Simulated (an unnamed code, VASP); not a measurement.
## InSe in two plane-wave programs

One calculation is typed for both programs; each brings its own data sets and cutoff. How far apart do they land? Other levels of theory on this material are compared in a session of their own.

Calculated with the unnamed code; plane waves, with VASP 6.6.1 beside it; single point at HSE06.

## 1. The structure

Symmetry: C2/m, No. 12, monoclinic system. The conventional cell has a = 11.810 Å, b = 4.089 Å, c = 4.225 Å, α = 90.00°, β = 110.73°, γ = 90.00°. In has 5 Se at 2.65 to 3.21 Å and 1 In at 2.76 Å nearest. Nearest to Se lie 5 In at 2.65 to 3.21 Å. Farther neighbours and most contacts between anions are not listed.

## 2. VASP: single point, HSE06

A single point gives forces, pressure and levels at one fixed geometry, so differences don't come from the geometry; what else differs is listed under the comparison.

Lines of VASP's logs that name or quote its potential files are left out.

The run reads the wave functions of an earlier VASP run, which isn't shown here.

File INCAR:

```
SYSTEM = InSe
PREC = Accurate
ENCUT = 450
EDIFF = 1E-05
NELM = 100
ISMEAR = 0
SIGMA = 0.02
LREAL = .FALSE.
ALGO = Normal
LHFCALC = .TRUE.
AEXX = 0.25
GGA = PE
HFSCREEN = 0.2
LASPH = .TRUE.
NBANDS = 23
PRECFOCK = Fast
LWAVE = .FALSE.
LCHARG = .FALSE.
KPAR = 2
NCORE = 2
```

File POSCAR:

```
InSe
1.0
    5.9206157213     -2.0446292183      0.0628740136
    5.9206157213      2.0446292183      0.0628740136
   -1.5652166140      0.0000000000      3.9246248151
In Se
2 2
Direct
    0.8817591843      0.8817591843      0.9865908715
    0.1182408157      0.1182408157      0.0134091285
    0.6470772271      0.6470772271      0.6225526929
    0.3529227729      0.3529227729      0.3774473071
```

File KPOINTS:

```
Automatic mesh
0
Gamma
3 3 3
0 0 0
```

PAW data sets: In_d and Se (PBE family, release 64).

Run with:

```sh
$ mpirun -np 4 vasp_std
```

Numbers of over 12 decimals in the logs are rounded to 6 here.

The program printed:

```text
[banner, memory and clock lines left out]
running    4 mpi-ranks, on    1 nodes
 distrk:  each k-point on    2 cores,    2 groups
 distr:  one band on    2 cores,    1 groups

 POSCAR found type information on POSCAR InSe
 POSCAR found :  2 types and       4 ions
 LDA part: xc-table for (Slater+PW92), standard interpolation
 found WAVECAR, reading the header
 POSCAR, INCAR and KPOINTS ok, starting setup
 FFT: planning ... GRIDC
 FFT: planning ... GRID_SOFT
 FFT: planning ... GRID
 reading WAVECAR
 the WAVECAR file was read successfully
 initial charge from wavefunction
 entering main loop
       N       E                     dE             d eps       ncg     rms          rms(c)
DAV:   1    -0.168092445591E+02   -0.16809E+02   -0.15882E+00   610   0.160E+01    0.419E+00
DAV:   2    -0.168292456043E+02   -0.20001E-01   -0.14075E-01   495   0.298E+00    0.415E+00
DAV:   3    -0.168237047689E+02    0.55408E-02   -0.16391E-02   691   0.135E+00    0.361E+00
DAV:   4    -0.168224434341E+02    0.12613E-02   -0.35839E-03   579   0.520E-01    0.229E+00
DAV:   5    -0.168222538559E+02    0.18958E-03   -0.67455E-04   612   0.243E-01    0.139E+00
DAV:   6    -0.168221695858E+02    0.84270E-04   -0.79219E-05   628   0.112E-01    0.845E-01
DAV:   7    -0.168221369566E+02    0.32629E-04   -0.21815E-05   418   0.513E-02    0.506E-01
DAV:   8    -0.168221280508E+02    0.89057E-05   -0.13623E-05   381   0.286E-02
   1 F= -.16822128E+02 E0= -.16822128E+02  d E =-.140932E-19
```

From OUTCAR (step 2):

```text
ion  position               nearest neighbor table
   1  0.882  0.882  0.987-   3 2.65   4 2.73   4 2.73   2 2.76   4 3.21   4 3.21   2 3.77   2 3.77

  LATTYP: Found a base centered monoclinic cell.
 ALAT       =    11.8101055529
 B/A-ratio  =     0.3462507950
 C/A-ratio  =     0.3577640936
 COS(beta)  =    -0.3539966840

 Subroutine GETGRP returns: Found  4 space group operations
 (whereof  4 operations were pure point group operations)

The static configuration has the point symmetry C_2h.

 Found     10 irreducible k-points:

   k-points           NKPTS =     10   k-points in BZ     NKDIM =     27   number of bands    NBANDS=     23

   dimension x,y,z NGX =    48 NGY =   48 NGZ =   30
   dimension x,y,z NGXF=    96 NGYF=   96 NGZF=   60

   ENCUT  =  450.0 eV  33.07 Ry    5.75 a.u.  10.83 10.83  7.31*2*pi/ulx,y,z

   NELECT =      38.0000    total number of electrons

 k-points in reciprocal lattice and weights: Automatic mesh
   0.00000000  0.00000000  0.00000000       0.037
   0.33333333 -0.00000000 -0.00000000       0.148
   0.33333333  0.33333333 -0.00000000       0.074
  -0.33333333  0.33333333  0.00000000       0.074
  -0.00000000 -0.00000000  0.33333333       0.074
   0.33333333 -0.00000000  0.33333333       0.148
  -0.33333333  0.00000000  0.33333333       0.148
   0.33333333  0.33333333  0.33333333       0.074
  -0.33333333  0.33333333  0.33333333       0.148
  -0.33333333 -0.33333333  0.33333333       0.074

  exchange ACFDT corr.  =         0.00000000  see jH, gK, PRB 81, 115126

 average (electrostatic) potential at core
       1 -89.0658       2 -89.0658       3 -48.4034       4 -48.4034

 E-fermi :   5.7563

 k-point     1 :       0.0000    0.0000    0.0000
  band No.  band energies     occupation
    ...
     15       1.6407      2.00000
     16       2.4056      2.00000
     17       2.5395      2.00000
     18       3.2057      2.00000
     19       3.3623      2.00000
     20       8.6872      0.00000
     21      10.1345      0.00000
     22      10.8064      0.00000
     23      11.8106      0.00000

 k-point     2 :       0.3333   -0.0000   -0.0000
  band No.  band energies     occupation
    ...
     15       1.7197      2.00000
     16       2.9498      2.00000
     17       3.8008      2.00000
     18       4.0373      2.00000
     19       5.1258      2.00000
     20       7.9647      0.00000
     21       8.3755      0.00000
     22       9.4667      0.00000
     23      11.4814      0.00000

 k-point     3 :       0.3333    0.3333   -0.0000
  band No.  band energies     occupation
    ...
     15       2.0425      2.00000
     16       2.1475      2.00000
     17       3.8550      2.00000
     18       4.0009      2.00000
     19       4.4512      2.00000
     20       6.5612      0.00000
     21       9.4355      0.00000
     22      10.0617      0.00000
     23      11.8045      0.00000

  energy-cutoff  :      450.00
  volume of cell :       95.42
      direct lattice vectors                 reciprocal lattice vectors
     5.920615721 -2.044629218  0.062874014     0.084094513 -0.244543116  0.033538526
     5.920615721  2.044629218  0.062874014     0.084094513  0.244543116  0.033538526
    -1.565216614  0.000000000  3.924624815    -0.002694454  0.000000000  0.253726826

 POSITION                                       TOTAL-FORCE (eV/Angst)
 -----------------------------------------------------------------------------------
      8.89689      0.00000      3.98288        -0.101183      0.000000      0.017367
      1.37913      0.00000      0.06749         0.101183      0.000000     -0.017367
      6.68776      0.00000      2.52465         0.182606      0.000000      0.264446
      3.58825      0.00000      1.52572        -0.182606      0.000000     -0.264446
 -----------------------------------------------------------------------------------
    total drift:                               -0.000002      0.000037      0.000001

  FREE ENERGIE OF THE ION-ELECTRON SYSTEM (eV)
  ---------------------------------------------------
  free  energy   TOTEN  =       -16.8221280508 eV

  energy  without entropy=      -16.8221280508  energy(sigma->0) =      -16.82212805

[... 3 further parts left out ...]
```

## 3. The unnamed code: single point, HSE06

The unnamed code runs on its default PAW (the set named soft_2) files.

The same cell, functional, mesh and smearing now go to the unnamed code, which takes its cutoff from its data sets.

File input.yaml:

```yaml
crystal:
  lattice:
    - [5.9206157213, -2.0446292183, 0.0628740136]
    - [5.9206157213, 2.0446292183, 0.0628740136]
    - [-1.565216614, 0.0, 3.9246248151]
  atoms:
    - { symbol: In, position: [0.8817591843, 0.8817591843, 0.9865908715] }
    - { symbol: In, position: [0.1182408157, 0.1182408157, 0.0134091285] }
    - { symbol: Se, position: [0.6470772271, 0.6470772271, 0.6225526929] }
    - { symbol: Se, position: [0.3529227729, 0.3529227729, 0.3774473071] }
hamiltonian:
  xc: { exchange: pbe, correlation: pbe, exx: { coeff: 0.25, omega: 0.2 } }
  pseudopotentials: { kind: paw }
kpoints:
  mp_grid: { grid: [3, 3, 3] }
scf:
  occupations: { method: gaussian, width: 0.02 }
  n_extra_bands: 5
output:
  forces: true
  stress: true
  eigenvalues: true
  write_density: true
  write_potential: true
  elf: true
  volumetric_format: npy
```

Run with:

```sh
$ dft run input.yaml --threads 4 --pin off --max-ram 9216MiB --backend cpu --events-out ev --progress --plain --runs-dir out
```

The program printed:

```text
Warning: output.stress: scf.convergence.dr2_threshold = 1e-7 eV (the SCF's general default) is looser than the 4e-10 eV advised for a printed stress (1e-10 eV for each atom of the cell: 4). What an SCF threshold leaves in a stress goes as its square root, and in the free energy as the threshold itself, and one threshold admits the most on a small cell: [figures from the program's tests cut] Set scf.convergence.dr2_threshold to 4e-10 eV or tighter. The threshold is an SCF's pass mark: one that does not reach it within its budget of iterations ends unconverged, or closes short of it on a stop that the run arms, and scf.convergence.dr2_threshold's page says what that costs each kind of run
Warning: output.stress: scf.exx.energy_threshold = 1e-6 eV is looser than the 4e-8 eV advised for a stress under a hybrid functional (1e-8 eV for each atom of the cell: 4). Every SCF of the exchange loop can meet its threshold on dr2 while the loop round them stops early: no threshold on dr2 bounds what that leaves in the stress. Set scf.exx.energy_threshold to 4e-8 eV or tighter. The threshold is the loop's pass mark: a loop that does not reach it within its budget of cycles ends unconverged, and scf.exx.energy_threshold's page has the law
scf.n_extra_bands = 5 over 29 filled bands (N_el = 58.0): the run solves 34 bands
Engine: dft, aarch64-unknown-linux-gnu
Pseudopotentials: kind: paw
Pseudopotential: In, paw, valence charge 13, recommended cutoff 420 eV (normal), In.paw
Pseudopotential: Se, paw, valence charge 16, recommended cutoff 420 eV (normal), Se.paw
Functional definition: unnamed
  parameter a_1 = 0.25
  parameter omega_1 = 0.2/angstrom
  exchange = pbe_x + (-a_1)*pbe_x_sr(omega_1) + a_1*exact_x_sr(omega_1)
  correlation = pbe_c
Crystal: 4 atoms, lattice volume = 95.421 Å³
Basis set: ecut = 420 eV, 1877 PW (Γ), exchange–correlation on 90×90×60 points (8 copies of the dense FFT grid, shifted against one another)
Bands: 34, of which v1, the nominal top of the filled ones, is band 29 counted from 1 (28 counted from 0)
Symmetry: 4 space group operations
Space group: C2/m (ITA 12), of the structure as read, at distance tolerance 4.6e-5 Å
k-points: 10 of 27
Non-local potential: In, projectors of the file, l = 0: 2, l = 1: 2, l = 2: 2, l = 3: 2
Non-local potential: Se, projectors of the file, l = 0: 2, l = 1: 2, l = 2: 3, l = 3: 1
PAW form: soft (Blöchl's): semilocal exchange-correlation on the pseudo side does not see the compensation charge
PAW frozen core: In, regenerated for the run's functional, and the local potential with it (the file was generated under x = pbe(κ = 0.804, μ = 0.219515), c = pbe(β = 0.066725))
PAW frozen core: Se, regenerated for the run's functional, and the local potential with it (the file was generated under x = pbe(κ = 0.804, μ = 0.219515), c = pbe(β = 0.066725))
PAW one-centre angular grid: In, 590 points (default); XC on 64 Gauss nodes
PAW one-centre angular grid: Se, 590 points (default); XC on 64 Gauss nodes
Initial density: superposition of atomic densities (neutral atoms: chi_scale 0, normalization atom), corrected by the library's trained network
Initial wavefunctions: pseudopotential atomic-orbital guess
Functional: x = pbe(κ = 0.804, μ = 0.219515), c = pbe(β = 0.066725), warm-up for x = pbe(κ = 0.804, μ = 0.219515) + 0.25 (exact − pbe) at short range (hse, ω = 0.2 Å⁻¹), c = pbe(β = 0.066725)
SCF iter   1: F=—  HF=-22135.444694 eV  |F-HF|=—  |Δ(HF+E_count)|=         —  Δρ=1.82e-3  dr2=4.62e-3  ethr=1.77e-3  ⟨swp⟩=6.6  Hψ=1346  notcnv=0
preconditioner: auto → none  [insulator: Δε(μ)=0.385 eV  Ē_g=13.865 eV  σ=0.020 eV  W_gap=1.00  n_scr=32 (ndim 8)  ℏωp=23.4 eV  f_vac=0.006  D(μ)=0.00/eV (n_scr^D=0)]
SCF iter   2: F=—  HF=-22135.444679 eV  |F-HF|=—  |Δ(HF+E_count)|=   1.43e-5  Δρ=7.37e-4  dr2=6.07e-4  ethr=7.97e-6  ⟨swp⟩=4.4  Hψ=1127  notcnv=0  defer=2
SCF iter   3: F=—  HF=-22135.444755 eV  |F-HF|=—  |Δ(HF+E_count)|=   7.59e-5  Δρ=3.52e-4  dr2=1.31e-4  ethr=1.05e-6  ⟨swp⟩=4.1  Hψ=970  notcnv=0  defer=1
SCF iter   4: F=—  HF=-22135.444791 eV  |F-HF|=—  |Δ(HF+E_count)|=   3.61e-5  Δρ=1.67e-4  dr2=1.69e-5  ethr=2.26e-7  ⟨swp⟩=3.4  Hψ=707  notcnv=0  defer=1
iter 5 solved again at ethr=1.97e-9 eV; its pass at ethr=2.91e-8 eV (dr2=1.14e-6 eV) is discarded
SCF iter   5: F=-22135.444813 eV  HF=-22135.444811 eV  |F-HF|=1.99e-6  |Δ(HF+E_count)|=   2.00e-5  Δρ=4.63e-5  dr2=1.13e-6  ethr=1.97e-9  ⟨swp⟩=4.1  Hψ=1609  notcnv=0  defer=1
SCF 1 stopped early in 5 iterations: F = -22135.444813 eV  dr2 = 1.13e-6
  greatest PAW one-centre occupation: 1.000 electrons in one spin orbital (limit 2), on the Se atom at site 3 (counted from 0), in its partial waves of l = 2
Initial density: handed on by an earlier stage of this run
Initial wavefunctions: those handed on with the density
Functional: x = pbe(κ = 0.804, μ = 0.219515) + 0.25 (exact − pbe) at short range (hse, ω = 0.2 Å⁻¹), c = pbe(β = 0.066725)
Exchange kernel: α = 0.2500, screened, ω = 0.2000 Å⁻¹, Wigner–Seitz truncation, v(0) = 1077.8399 eV·Å³, q-mesh 3×3×3, nearest image of the exchange supercell L = 12.27 Å, pair-density grid 25×25×18, without the augmentation charges, whose exchange is taken in its separable form by FFT convolution over the k-point mesh (sized by the pseudopotential files, 27×40×27 at the most), smooth part of the exact exchange by density-matrix convolution
Frozen-core exchange: fock
SCF iter   1: F=—  HF=-22146.506411 eV  |F-HF|=—  |Δ(HF+E_count)|=         —  Δρ=5.99e-3  dr2=2.59e-2  ethr=1.94e-8  ⟨swp⟩=12.7  Hψ=2157  notcnv=0
preconditioner: auto → none  [insulator: Δε(μ)=0.872 eV  Ē_g=15.832 eV  σ=0.020 eV  W_gap=1.00  n_scr=32 (ndim 8)  ℏωp=23.4 eV  f_vac=0.005  D(μ)=0.00/eV (n_scr^D=0)]
SCF iter   2: F=—  HF=-22146.492313 eV  |F-HF|=—  |Δ(HF+E_count)|=   1.41e-2  Δρ=2.50e-3  dr2=5.43e-3  ethr=1.94e-8  ⟨swp⟩=6.7  Hψ=1671  notcnv=0
SCF iter   3: F=—  HF=-22146.491854 eV  |F-HF|=—  |Δ(HF+E_count)|=   4.59e-4  Δρ=7.50e-4  dr2=2.50e-3  ethr=1.94e-8  ⟨swp⟩=5.3  Hψ=1338  notcnv=0
SCF iter   4: F=—  HF=-22146.508664 eV  |F-HF|=—  |Δ(HF+E_count)|=   1.68e-2  Δρ=1.05e-3  dr2=7.39e-4  ethr=1.94e-8  ⟨swp⟩=5.9  Hψ=1546  notcnv=0
SCF iter   5: F=—  HF=-22146.508462 eV  |F-HF|=—  |Δ(HF+E_count)|=   2.02e-4  Δρ=1.07e-4  dr2=5.00e-5  ethr=1.94e-8  ⟨swp⟩=5.0  Hψ=1182  notcnv=0
SCF iter   6: F=—  HF=-22146.508762 eV  |F-HF|=—  |Δ(HF+E_count)|=   3.00e-4  Δρ=1.36e-4  dr2=1.66e-5  ethr=1.70e-8  ⟨swp⟩=5.0  Hψ=1201  notcnv=0
SCF iter   7: F=-22146.508757 eV  HF=-22146.508757 eV  |F-HF|=3.13e-7  |Δ(HF+E_count)|=   4.65e-6  Δρ=1.94e-5  dr2=1.65e-6  ethr=1.70e-8  ⟨swp⟩=3.8  Hψ=811  notcnv=0
SCF 2 stopped early in 7 iterations: F = -22146.508757 eV  dr2 = 1.65e-6
  Residual-converged pass: ⟨swp⟩=4.0  Hψ=982  notcnv=0  max |occ|·‖R‖ = 6.5e-6 eV (tolerance 6.7e-6 eV)  dr2=1.68e-6  dr2_onsite=4.95e-8  max |Δocc| = 1.8e-238
hybrid outer 1: dexx = +1.928e-2 eV, tail = 1.09e-4 eV
Exchange kernel: α = 0.2500, screened, ω = 0.2000 Å⁻¹, Wigner–Seitz truncation, v(0) = 1077.8399 eV·Å³, q-mesh 3×3×3, nearest image of the exchange supercell L = 12.27 Å, pair-density grid 25×25×18, without the augmentation charges, whose exchange is taken in its separable form by FFT convolution over the k-point mesh (sized by the pseudopotential files, 27×40×27 at the most), smooth part of the exact exchange by density-matrix convolution
Frozen-core exchange: fock
SCF iter   1: F=—  HF=-22146.508823 eV  |F-HF|=—  |Δ(HF+E_count)|=         —  Δρ=5.17e-5  dr2=1.63e-6  ethr=9.40e-7  ⟨swp⟩=5.6  Hψ=746  notcnv=0
preconditioner: auto → none  [insulator: Δε(μ)=0.927 eV  Ē_g=15.831 eV  σ=0.020 eV  W_gap=1.00  n_scr=32 (ndim 8)  ℏωp=23.4 eV  f_vac=0.005  D(μ)=0.00/eV (n_scr^D=0)]
SCF iter   2: F=—  HF=-22146.508825 eV  |F-HF|=—  |Δ(HF+E_count)|=   2.03e-6  Δρ=3.12e-5  dr2=5.74e-7  ethr=2.54e-9  ⟨swp⟩=4.2  Hψ=1181  notcnv=0
SCF iter   3: F=—  HF=-22146.508825 eV  |F-HF|=—  |Δ(HF+E_count)|=   1.13e-7  Δρ=1.11e-5  dr2=1.82e-7  ethr=7.15e-10  ⟨swp⟩=3.0  Hψ=677  notcnv=0
SCF iter   4: F=—  HF=-22146.508826 eV  |F-HF|=—  |Δ(HF+E_count)|=   8.49e-7  Δρ=6.86e-6  dr2=4.89e-8  ethr=7.20e-11  ⟨swp⟩=5.2  Hψ=1336  notcnv=0  defer=1
SCF iter   5: F=—  HF=-22146.508826 eV  |F-HF|=—  |Δ(HF+E_count)|=   1.50e-8  Δρ=9.34e-7  dr2=1.96e-9  ethr=7.16e-11  ⟨swp⟩=3.0  Hψ=697  notcnv=0
SCF iter   6: F=-22146.508826 eV  HF=-22146.508826 eV  |F-HF|=4.98e-10  |Δ(HF+E_count)|=   1.30e-8  Δρ=8.13e-7  dr2=6.37e-10  ethr=1.10e-12 (applied; sched 1.00e-12)  ⟨swp⟩=5.0  Hψ=1137  notcnv=0
SCF 3 converged in 6 iterations: F = -22146.508826 eV  dr2 = 6.37e-10
  Residual-converged pass: ⟨swp⟩=2.4  Hψ=637  notcnv=0  max |occ|·‖R‖ = 6.3e-7 eV (tolerance 6.3e-7 eV)  dr2=6.38e-10  dr2_onsite=2.80e-10  max |Δocc| = 4.8e-242
hybrid outer 2: dexx = +1.082e-6 eV, tail = 3.72e-8 eV, Δε = 2.41e-3 eV (about 8.45e-5 eV left of the loop's levels), ΔF = 5.63e-3 eV/Å (tail 9.03e-4)
hybrid SCF converged: 2 outer / 13 inner (+5 warm-up), last move |dexx| = 1.08e-6 eV, tail = 3.72e-8 eV
Stability not checked: this state was not tested for a lower state beside it, because the functional holds exact exchange (a hybrid, or Hartree-Fock), whose exchange loop this test does not read (fock_operator; see scf.lower_state_search)
Free energy (F): -22146.508826 eV
Frozen-core exchange: fock
Harris-Foulkes:  -22146.508826 eV  (|F-HF|=4.98e-10)
Internal energy: -22146.508826 eV  (E = F + TS)
E sigma→0 (E₀):  -22146.508826 eV
Fermi energy:    10.007946 eV
--- Per-component energies (eV) ---
  E_band       = -903.967276
  E_kinetic    = 724.518585
  E_local      = -6887.451337  (includes V_loc(G=0)·N_el)
  E_nonlocal   = -457.680398
  E_hartree    = 3215.499492
  E_xc         = -509.663175
  E_vxc        = -317.051433  (∫ρ·V_xc dr)
  E_exx        = -202.321435  (= α·E_x^exact, valence–valence)
  E_paw        = -12070.358626  (= ΣΔE_a)
  E_vpaw       = 7.340723  (= ΣTr[D̂ρ^β])
  E_aug_tail   = -0.001153  (compensation charges beyond the density's cutoff)
  E_ewald      = -5957.934312
  E_core_change = -1.116467  (= ΣΔE_core)
  E_smearing   = -0.000000  (= −TS)
  E_closure    = -0.000000  (closes the sum)
  Σ components = -22146.508826   (vs F -22146.508826, Δ=0.00e0)
--- Forces (eV/Å), atoms counted from 1 ---
  atom   1  In    -0.10023957    -0.00000000     0.01969944
  atom   2  In     0.10023957     0.00000000    -0.01969944
  atom   3  Se     0.17685386    -0.00000000     0.25924082
  atom   4  Se    -0.17685386     0.00000000    -0.25924082
  max |Σ_I F_I| component: 0.00e0 eV/Å
--- Stress (GPa, compression-positive) ---
        3.760379      -0.000000      -0.145209
       -0.000000       4.073098      -0.000000
       -0.145208      -0.000000       3.594474
  P = ⅓ Tr σ = 3.8093 GPa (38.093 kbar)
--- Band table (eV; the first three rows and the last of 10) ---
  k-point 0: bands = [... 25 lower, 6.3185, 6.4559, 7.1189, 7.2779, 12.6032, 14.0418, 14.7090, 15.6776, ... 1 higher]
  k-point 1: bands = [... 25 lower, 7.0028, 7.8875, 8.1550, 9.1403, 11.6632, 12.0741, 13.5111, 15.1335, ... 1 higher]
  k-point 2: bands = [... 25 lower, 6.8654, 7.7185, 7.9564, 9.0361, 11.8724, 12.2823, 13.3685, 15.3926, ... 1 higher]
  k-point 9: bands = [... 25 lower, 6.1644, 6.7005, 7.5091, 8.1707, 10.9443, 13.4358, 14.1337, 15.4564, ... 1 higher]
```

It took 16 s on 4 threads of Arm Neoverse V2, shared host; peak memory 1.1 GiB.

The run ends at a pressure of 3.81 GPa, with forces up to 0.31 eV/Å.

## 4. Side by side

Known differences besides the potentials themselves: exact exchange at q = 0 is treated differently, which shows on coarse meshes; VASP keeps PBE cores, the unnamed code makes them for the functional; the data sets hold 58 valence electrons in the unnamed code (default PAW (the set named soft_2) files) and 38 in VASP; the cutoff is 420 eV in the unnamed code and 450 eV in VASP; VASP takes a coarser grid for exact exchange (PRECFOCK = Fast). Total energies have different zeros and are not compared.

Compared:

| quantity | unnamed code | VASP | difference |
| --- | --- | --- | --- |
| gap on the k mesh (eV) | 0.927 | 0.929 | -0.002 |

Forces (eV/Å; atoms numbered as in POSCAR):

| atom | unnamed code x, y, z | VASP x, y, z |
| --- | --- | --- |
| In1 | -0.100, 0.000, 0.020 | -0.101, 0.000, 0.017 |
| In2 | 0.100, 0.000, -0.020 | 0.101, 0.000, -0.017 |
| Se3 | 0.177, 0.000, 0.259 | 0.183, 0.000, 0.264 |
| Se4 | -0.177, 0.000, -0.259 | -0.183, 0.000, -0.264 |

The forces differ by 3.3 meV/Å r.m.s., which is 2.4 % of the r.m.s. force of 0.14 eV/Å (both taken over all components). A gap on the mesh is an upper bound, since the band edges may lie between its points.

## 5. Outcome

| Property | Result |
| --- | --- |
| r.m.s. force difference (single point, HSE06) | 3.3 meV/Å |

What this shows: The r.m.s. force difference is 3.3 meV/Å (single point, HSE06), within the 12 meV/Å picked in this series as the mark of a large difference. 8 further runs of this series are not shown here. Such differences can come from data sets, numerical settings and the points named under the comparisons, not from the functional's error against experiment.

[Lines on the potential files, build, host, timing and source positions are cut from VASP's logs without a mark.]

[Logs are printed without paths, hosts, clocks, repeated set-up lines and the standing remarks that a program may print on its own settings, such as how far it seeks lower states.]

[Hosts, paths, dates, database ids (printed as entryN), source tags and the programs' standing remarks are cut or masked in the printed files.]
